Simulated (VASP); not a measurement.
# Ta2O5 (Pmm2) in VASP: a series of runs

Runs on Ta2O5. Level: PBEsol. Tasks: single point.

Everything below comes from runs of VASP 6.6.1. Logs are shortened: lines on timing, memory, paths and dates and some standing lists are left out, and cuts for length are marked.

### 1 The cell of the first run

Symmetry: Pmm2, No. 25, orthorhombic system. The conventional cell has a = 3.670 Å, b = 3.859 Å, c = 6.433 Å, α = 90.00°, β = 90.00°, γ = 90.00°. Ta (site symmetry mm2) has 6 O at 1.93 to 2.18 Å within 2.6 Å. Ta (site symmetry mm2) has 6 O at 1.84 to 2.08 Å within 2.4 Å. Within 2.6 Å of O (site symmetry mm2) lie 2 Ta at 1.93 Å. O (site symmetry mm2) has 3 Ta at 2.04 to 2.18 Å and 9 O at 2.31 to 2.90 Å within 3.0 Å. Within 2.9 Å of O (site symmetry mm2) lie 2 Ta at 1.93 Å and 8 O at 2.66 to 2.84 Å. O (site symmetry mm2) has 2 Ta at 1.84 Å within 2.4 Å. O (site symmetry mm2) has 3 Ta at 2.08 to 2.16 Å and 9 O at 2.31 to 2.90 Å within 2.9 Å.

### 2 Single point, PBEsol (atoms displaced along a vibrational mode)

INCAR

```
PREC     = Accurate       # precision mode
ENCUT    = 520            # plane-wave cutoff, eV
EDIFF    = 1E-6           # SCF threshold, eV
ISMEAR   = 0              # smearing method
SIGMA    = 0.03           # smearing width, eV
LREAL    = F              # projectors in reciprocal space
LASPH    = T              # aspherical terms in the spheres
NELM     = 100            # most SCF steps
ALGO     = Normal         # electronic algorithm
ISIF     = 2              # what is computed and relaxed
LWAVE    = F              # write WAVECAR
LCHARG   = F              # write CHGCAR
GGA      = PS             # functional
NBANDS   = 35             # bands
```

KPOINTS

```
Automatic mesh
0
Gamma
  10 10 6
```

POSCAR

```
Ta2O5
1.0
    3.6699850903      0.0000000000      0.0000000000
    0.0000000000      3.8590866944      0.0000000000
    0.0000000000      0.0000000000      6.4334823743
Ta O
2 5
Direct
    0.5000000000      0.0000000000      0.4991829536
    0.0000000000      0.0000000000     -0.0009052611
    0.5000000000      0.5000000000      0.5012410078
    0.0000000000      0.0000000000      0.6816411569
    0.0000000000      0.5000000000     -0.0016991248
    0.5000000000      0.0000000000      0.0151550893
    0.0000000000      0.0000000000      0.3231410817
```

Potentials or basis: VASP PAW PBE potentials, release 64 (Ta_pv, O).

Run with:

```console
$ cat potpaw_PBE.64/Ta_pv/POTCAR potpaw_PBE.64/O/POTCAR > POTCAR
$ mpirun -np 1 vasp_std > vasp.out
```

OUTCAR:

```text
PREC = Accurate
   ENCUT = 520
   EDIFF = 1E-6
   ISMEAR = 0
   LREAL = F
   LASPH = T
   NELM = 100
   ISIF = 2
   GGA = PS

 ion  position               nearest neighbor table
   1  0.500  0.000  0.499-   3 1.93   3 1.93   7 2.16   7 2.16   4 2.18   4 2.18
   2  0.000  0.000  0.999-   6 1.84   6 1.84   5 1.93   5 1.93   4 2.04   7 2.08
   3  0.500  0.500  0.501-   1 1.93   1 1.93
   4  0.000  0.000  0.682-   2 2.04   1 2.18   1 2.18
   5  0.000  0.500  0.998-   2 1.93   2 1.93
   6  0.500  0.000  0.015-   2 1.84   2 1.84
   7  0.000  0.000  0.323-   2 2.08   1 2.16   1 2.16

  LATTYP: Found a simple orthorhombic cell.
 ALAT       =     3.6699850903
 B/A-ratio  =     1.0515265320
 C/A-ratio  =     1.7529995943

  Lattice vectors:

 A1 = (   3.6699850903,   0.0000000000,   0.0000000000)
 A2 = (   0.0000000000,   3.8590866944,   0.0000000000)
 A3 = (   0.0000000000,   0.0000000000,   6.4334823743)

Analysis of symmetry for initial positions (statically):
=====================================================================
 Subroutine PRICEL returns:
 Original cell was already a primitive cell.

 Routine SETGRP: Setting up the symmetry group for a
 simple orthorhombic supercell.

 Subroutine GETGRP returns: Found  4 space group operations
 (whereof  4 operations were pure point group operations)
 out of a pool of  8 trial point group operations.

The static configuration has the point symmetry C_2v.

Analysis of symmetry for dynamics (positions and initial velocities):
=====================================================================
 Subroutine PRICEL returns:
 Original cell was already a primitive cell.

 Routine SETGRP: Setting up the symmetry group for a
 simple orthorhombic supercell.

 Subroutine GETGRP returns: Found  4 space group operations
 (whereof  4 operations were pure point group operations)
 out of a pool of  8 trial point group operations.

The dynamic configuration has the point symmetry C_2v.

 Subroutine INISYM returns: Found  4 space group operations
 (whereof  4 operations are pure point group operations),
 and found     1 'primitive' translations

----------------------------------------------------------------------------------------

                                     Primitive cell

  volume of cell :      91.1161

  direct lattice vectors                    reciprocal lattice vectors
     3.669985090  0.000000000  0.000000000     0.272480671  0.000000000  0.000000000
     0.000000000  3.859086694  0.000000000     0.000000000  0.259128669  0.000000000
     0.000000000  0.000000000  6.433482374     0.000000000  0.000000000  0.155436814

  length of vectors
     3.669985090  3.859086694  6.433482374     0.272480671  0.259128669  0.155436814

  position of ions in fractional coordinates (direct lattice)
     0.500000000  0.000000000  0.499182954
     0.000000000  0.000000000  0.999094739
     0.500000000  0.500000000  0.501241008
     0.000000000  0.000000000  0.681641157
     0.000000000  0.500000000  0.998300875
     0.500000000  0.000000000  0.015155089
     0.000000000  0.000000000  0.323141082

  ion indices of the primitive-cell ions
   primitive index   ion index
                 1           1
                 2           2
                 3           3
                 4           4
                 5           5
                 6           6
                 7           7

----------------------------------------------------------------------------------------

 KPOINTS: Automatic mesh

Automatic generation of k-mesh.
 Grid dimensions read from file:
 generate k-points for:   10   10    6

 Generating k-lattice:

  Cartesian coordinates                     Fractional coordinates (reciprocal lattice)
     0.027248067  0.000000000  0.000000000     0.100000000  0.000000000  0.000000000
     0.000000000  0.025912867  0.000000000     0.000000000  0.100000000  0.000000000
     0.000000000  0.000000000  0.025906136     0.000000000  0.000000000  0.166666667

  Length of vectors
     0.027248067  0.025912867  0.025906136

  Shift w.r.t. Gamma in fractional coordinates (k-lattice)
     0.000000000  0.000000000  0.000000000

 Subroutine IBZKPT returns following result:
 ===========================================

 Found    144 irreducible k-points:

 Following reciprocal coordinates:
            Coordinates               Weight
  0.000000  0.000000  0.000000      1.000000
  0.100000  0.000000  0.000000      2.000000
  0.200000  0.000000  0.000000      2.000000
  0.300000  0.000000  0.000000      2.000000
  0.400000  0.000000  0.000000      2.000000
  0.500000  0.000000  0.000000      1.000000
[... 16 lines left out ...]
  0.400000  0.300000  0.000000      4.000000
  0.500000  0.300000  0.000000      2.000000
 [... further k-points ...]
   k-points           NKPTS =    144   k-points in BZ     NKDIM =    144   number of bands    NBANDS=     35
   number of dos      NEDOS =    301   number of ions     NIONS =      7
   total plane-waves  NPLWV =  40320
   dimension x,y,z NGX =    28 NGY =   30 NGZ =   48
   dimension x,y,z NGXF=    56 NGYF=   60 NGZF=   96
   ions per type =               2   5
   NGX,Y,Z   is equivalent  to a cutoff of  12.68, 12.92, 12.40 a.u.
   NGXF,Y,Z  is equivalent  to a cutoff of  25.37, 25.85, 24.81 a.u.
 SYSTEM =  unknown system
   PREC   = accura    normal or accurate (medium, high low for compatibility)
   ISTART =      0    job   : 0-new  1-cont  2-samecut
   ICHARG =      2    charge: 1-file 2-atom 10-const
   ISPIN  =      1    spin polarized calculation?
   LNONCOLLINEAR =      F non collinear calculations
   LSORBIT =      F    spin-orbit coupling
   LASPH  =      T    aspherical Exc in radial PAW
   ENCUT  =  520.0 eV  38.22 Ry    6.18 a.u.   6.82  7.18 11.96*2*pi/ulx,y,z
   NELM   =    100;   NELMIN=  2; NELMDL= -5     # of ELM steps
   EDIFF  = 0.1E-05   stopping-criterion for ELM
   LREAL  =      F    real-space projection
   EDIFFG = 0.1E-04   stopping-criterion for IOM
   NSW    =      0    number of steps for IOM
   IBRION =     -1    ionic relax: 0-MD 1-quasi-New 2-CG
   NFREE  =      0    steps in history (QN), initial steepest desc. (CG)
   ISIF   =      2    stress and relaxation
   ISYM   =      2    0-nonsym 1-usesym 2-fastsym
   POTIM  = 0.5000    time-step for ionic-motion
   TEBEG  =    0.0;   TEEND  =   0.0 temperature during run
   PSTRESS=    0.0 pullay stress
   NELECT =      52.0000    total number of electrons
   NUPDOWN=      -1.0000    fix difference up-down
   EMIN   =  10.00;   EMAX   =-10.00  energy-range for DOS
   EFERMI =   0.00;   METHOD = LEGACY
   ISMEAR =     0;   SIGMA  =   0.03  broadening in eV -4-tet -1-fermi 0-gaus
   EFERMI_NEDOS =   21; number of points for ismear=-14 and -15
   IALGO  =     38    algorithm
   IMIX   =      4    mixing-type and parameters
     AMIX     =   0.40;   BMIX     =  1.00
     AMIX_MAG =   1.60;   BMIX_MAG =  1.00
  volume/ion in A,a.u.               =      13.02        87.84
  Fermi-wavevector in a.u.,A,eV,Ry     =   1.357931  2.566117 25.088816  1.843976
  Thomas-Fermi vector in A             =   2.484807
   LORBIT       =      0    0 simple, 1 ext, 2 COOP (PROOUT), +10 PAW based schemes
   GGA     = PS    functional components
   LHFCALC =     F    Hartree Fock is set to
   AEXX    =    0.0000 exact exchange contribution
   IVDW    =     0    specifies the selected vdW correction
   LEPSILON=     F    determine dielectric tensor
   LRPA    =     F    only Hartree local field effects (RPA)
 non-spin polarized calculation
 Gauss-broadening in eV      SIGMA  =   0.03
  energy-cutoff  :      520.00
  volume of cell :       91.12
 maximum number of plane-waves:      2486
 NGX is ok and might be reduce to    28
   NGX = 13   NGY = 15   NGZ = 23

 number of electron      52.0000012 magnetization

 Free energy of the ion-electron system (eV)
  ---------------------------------------------------
  ext. energy  EPLUGINS =         0.00000000
  ---------------------------------------------------
  free energy    TOTEN  =       -68.92358772 eV

  energy without entropy =      -68.92358772  energy(sigma->0) =      -68.92358772

 E-fermi :   2.4077     XC(G=0): -10.6699

 val. band max:        2.2648889039   @ k =   0.5000   0.5000   0.0000
 cond. band min:       2.5813088862   @ k =   0.5000   0.0000   0.0000
 fundamental gap:      0.3164199823
 Fermi energy:         2.4076643368

 k-point     1 :       0.0000    0.0000    0.0000
  band No.  band energies     occupation
      1     -34.3649      2.00000
      2     -34.0760      2.00000
      3     -33.9600      2.00000
      4     -32.2038      2.00000
      5     -32.0594      2.00000
      6     -31.8319      2.00000
[... 27 lines left out ...]
     34       8.3565      0.00000
     35       8.7778      0.00000

 k-point     2 :       0.1000    0.0000    0.0000
  band No.  band energies     occupation
      1     -34.3631      2.00000
      2     -34.0755      2.00000
      3     -33.9710      2.00000
      4     -32.2290      2.00000
      5     -32.0584      2.00000
      6     -31.8309      2.00000
[... 27 lines left out ...]
     34       8.3790      0.00000
     35       8.4293      0.00000

 k-point     3 :       0.2000    0.0000    0.0000
  band No.  band energies     occupation
      1     -34.3583      2.00000
      2     -34.0742      2.00000
      3     -33.9996      2.00000
      4     -32.2938      2.00000
      5     -32.0560      2.00000
      6     -31.8281      2.00000
[... 27 lines left out ...]
     34       7.6691      0.00000
     35       8.5693      0.00000
[... 723 lines left out ...]
 k-point    23 :       0.4000    0.3000    0.0000
  band No.  band energies     occupation
      1     -34.3444      2.00000
      2     -34.1490      2.00000
      3     -34.0595      2.00000
      4     -32.4302      2.00000
      5     -32.0471      2.00000
      6     -31.9075      2.00000
[... 27 lines left out ...]
     34       9.5817      0.00000
     35      10.5549      0.00000

 k-point    24 :       0.5000    0.3000    0.0000
  band No.  band energies     occupation
      1     -34.3425      2.00000
      2     -34.1484      2.00000
      3     -34.0702      2.00000
      4     -32.4535      2.00000
      5     -32.0462      2.00000
      6     -31.9063      2.00000
[... 27 lines left out ...]
     34      10.0756      0.00000
     35      10.3451      0.00000

 [... further k-points ...]

------------------------ aborting loop because EDIFF is reached ----------------------------------------

  FORCE on cell =-STRESS in cart. coord.  units (eV):
  Direction    XX          YY          ZZ          XY          YZ          ZX
  --------------------------------------------------------------------------------------
  -------------------------------------------------------------------------------------
  Total       -0.1558933      0.6643818      0.2479230      0.0000000      0.0000000      0.0000000
  in kB       -2.7412148     11.6824342      4.3594580      0.0000000      0.0000000      0.0000000
  external PRESSURE =       4.4335591 kB  Pullay stress =       0.0000000 kB

 VOLUME and BASIS-vectors are now :
 -----------------------------------------------------------------------------
  energy-cutoff  :      520.00
  volume of cell :       91.12
      direct lattice vectors                 reciprocal lattice vectors
     3.669985090  0.000000000  0.000000000     0.272480671  0.000000000  0.000000000
     0.000000000  3.859086694  0.000000000     0.000000000  0.259128669  0.000000000
     0.000000000  0.000000000  6.433482374     0.000000000  0.000000000  0.155436814

 POSITION                                       TOTAL-FORCE (eV/Angst)
 -----------------------------------------------------------------------------------
      1.83499      0.00000      3.21148         0.000000      0.000000     -0.543915
      0.00000      0.00000      6.42766         0.000000      0.000000     -0.494391
      1.83499      1.92954      3.22473         0.000000      0.000000      0.074323
      0.00000      0.00000      4.38533         0.000000      0.000000      0.109521
      0.00000      1.92954      6.42255         0.000000      0.000000     -0.096566
      1.83499      0.00000      0.09750         0.000000      0.000000      0.799076
      0.00000      0.00000      2.07892         0.000000      0.000000      0.151954
 -----------------------------------------------------------------------------------
    total drift:                                0.000000     -0.000000      0.000242

  FREE ENERGIE OF THE ION-ELECTRON SYSTEM (eV)
  ---------------------------------------------------
  free  energy   TOTEN  =       -68.9235877200 eV

  energy  without entropy=      -68.9235877200  energy(sigma->0) =      -68.92358772
```

Wall time 7.6 min (1 thread of Oxide Virtual Turin-like, shared host); peak memory 0.42 GiB.

What came out:

```yaml
Free_energy: -68.9236 eV
Pressure: 0.4 GPa
Largest_force: 0.799 eV/Å
Band_gap_on_the_k_mesh: 0.32 eV (least direct gap 0.53 eV)
```

Forces in eV/Å, atoms in the order of the input:
```
Ta   0.000  0.000 -0.544
Ta   0.000  0.000 -0.494
O    0.000  0.000  0.074
O    0.000  0.000  0.110
O    0.000  0.000 -0.097
O    0.000  0.000  0.799
O    0.000  0.000  0.152
```

Stress tensor (GPa, compression positive):
```
-0.27  0.00  0.00
 0.00  1.17  0.00
 0.00  0.00  0.44
```

Caveat: the cell differs from its parent crystal (atoms displaced along a vibrational mode); the PAW data sets were made with another functional, which shifts forces and pressure a little; spin-orbit coupling is left out, which moves the levels of the heavy elements. A k mesh can miss the band edges.

### 3 Single point, PBEsol (atoms displaced along a vibrational mode)

INCAR

```
PREC = Accurate
ENCUT = 520
EDIFF = 1E-7
ISMEAR = 0
SIGMA = 0.03
LREAL = False
LASPH = True
NELM = 100
ALGO = Normal
ISIF = 2
LWAVE = False
LCHARG = False
GGA = PS
NBANDS = 35
```

KPOINTS is that of step 2.

POSCAR

```
Ta2O5
1.0
    3.6699850903      0.0000000000      0.0000000000
    0.0000000000      3.8590866944      0.0000000000
    0.0000000000      0.0000000000      6.4334823743
Ta O
2 5
Direct
    0.5000000000      0.0000000000      0.4997276512
    0.0000000000      0.0000000000     -0.0003017537
    0.5000000000      0.5000000000      0.5004136693
    0.0000000000      0.0000000000      0.6800470774
    0.0000000000      0.5000000000     -0.0005663749
    0.5000000000      0.0000000000      0.0050516964
    0.0000000000      0.0000000000      0.3215470022
```

Potentials or basis: VASP PAW PBE potentials, release 64 (Ta_pv, O).

Run with:

```console
$ cat potpaw_PBE.64/Ta_pv/POTCAR potpaw_PBE.64/O/POTCAR > POTCAR
$ mpirun -np 1 vasp_std > vasp.out
```

Run time: 7.2 min. Hardware: 1 thread of Oxide Virtual Turin-like, shared host; peak memory 0.41 GiB.

The run converged. Its results:

```
Free energy            : -68.8817 eV
Pressure               : 0.9 GPa
Largest force          : 0.299 eV/Å
Band gap on the k mesh : 0.27 eV (least direct gap 0.47 eV)
```

Forces on the atoms (eV/Å):
```
Ta   0.000  0.000 -0.182
Ta   0.000  0.000 -0.198
O    0.000  0.000  0.025
O    0.000  0.000  0.037
O    0.000  0.000 -0.034
O    0.000  0.000  0.299
O    0.000  0.000  0.053
```

Stress tensor (GPa, compression positive):
```
1.03 0.00 0.00
0.00 1.24 0.00
0.00 0.00 0.28
```

Levels at points of the mesh, in eV from the valence-band top:
| k point | band 23 | band 24 | band 25 | band 26 | band 27 | band 28 | band 29 | band 30 |
| --- | --- | --- | --- | --- | --- | --- | --- | --- |
| (0.00, 0.00, 0.00) | -1.68 | -1.04 | -0.87 | -0.73 | 0.37 | 0.83 | 1.21 | 2.05 |
| (0.50, 0.00, 0.00) | -2.12 | -1.69 | -1.30 | -1.29 | 0.27 | 0.40 | 2.37 | 3.29 |
| (0.00, 0.50, 0.00) | -2.51 | -1.67 | -1.44 | -0.88 | 0.62 | 2.12 | 3.91 | 3.93 |
| (0.50, 0.50, 0.00) | -2.33 | -1.61 | -1.03 | 0.00 | 0.47 | 3.46 | 3.52 | 4.39 |
| (0.00, 0.00, 0.50) | -2.04 | -1.43 | -0.90 | -0.73 | 0.84 | 1.07 | 1.51 | 2.25 |
| (0.50, 0.00, 0.50) | -2.22 | -1.61 | -1.33 | -1.12 | 0.32 | 0.77 | 1.46 | 3.14 |
| (0.00, 0.50, 0.50) | -2.63 | -1.72 | -1.67 | -1.57 | 1.27 | 2.75 | 3.91 | 3.95 |
| (0.50, 0.50, 0.50) | -3.36 | -2.39 | -0.95 | 0.00 | 0.86 | 3.23 | 3.55 | 4.33 |

Caveat: the cell differs from its parent crystal (atoms displaced along a vibrational mode); the PAW data sets were made with another functional, which shifts forces and pressure a little; spin-orbit coupling is left out, which moves the levels of the heavy elements.
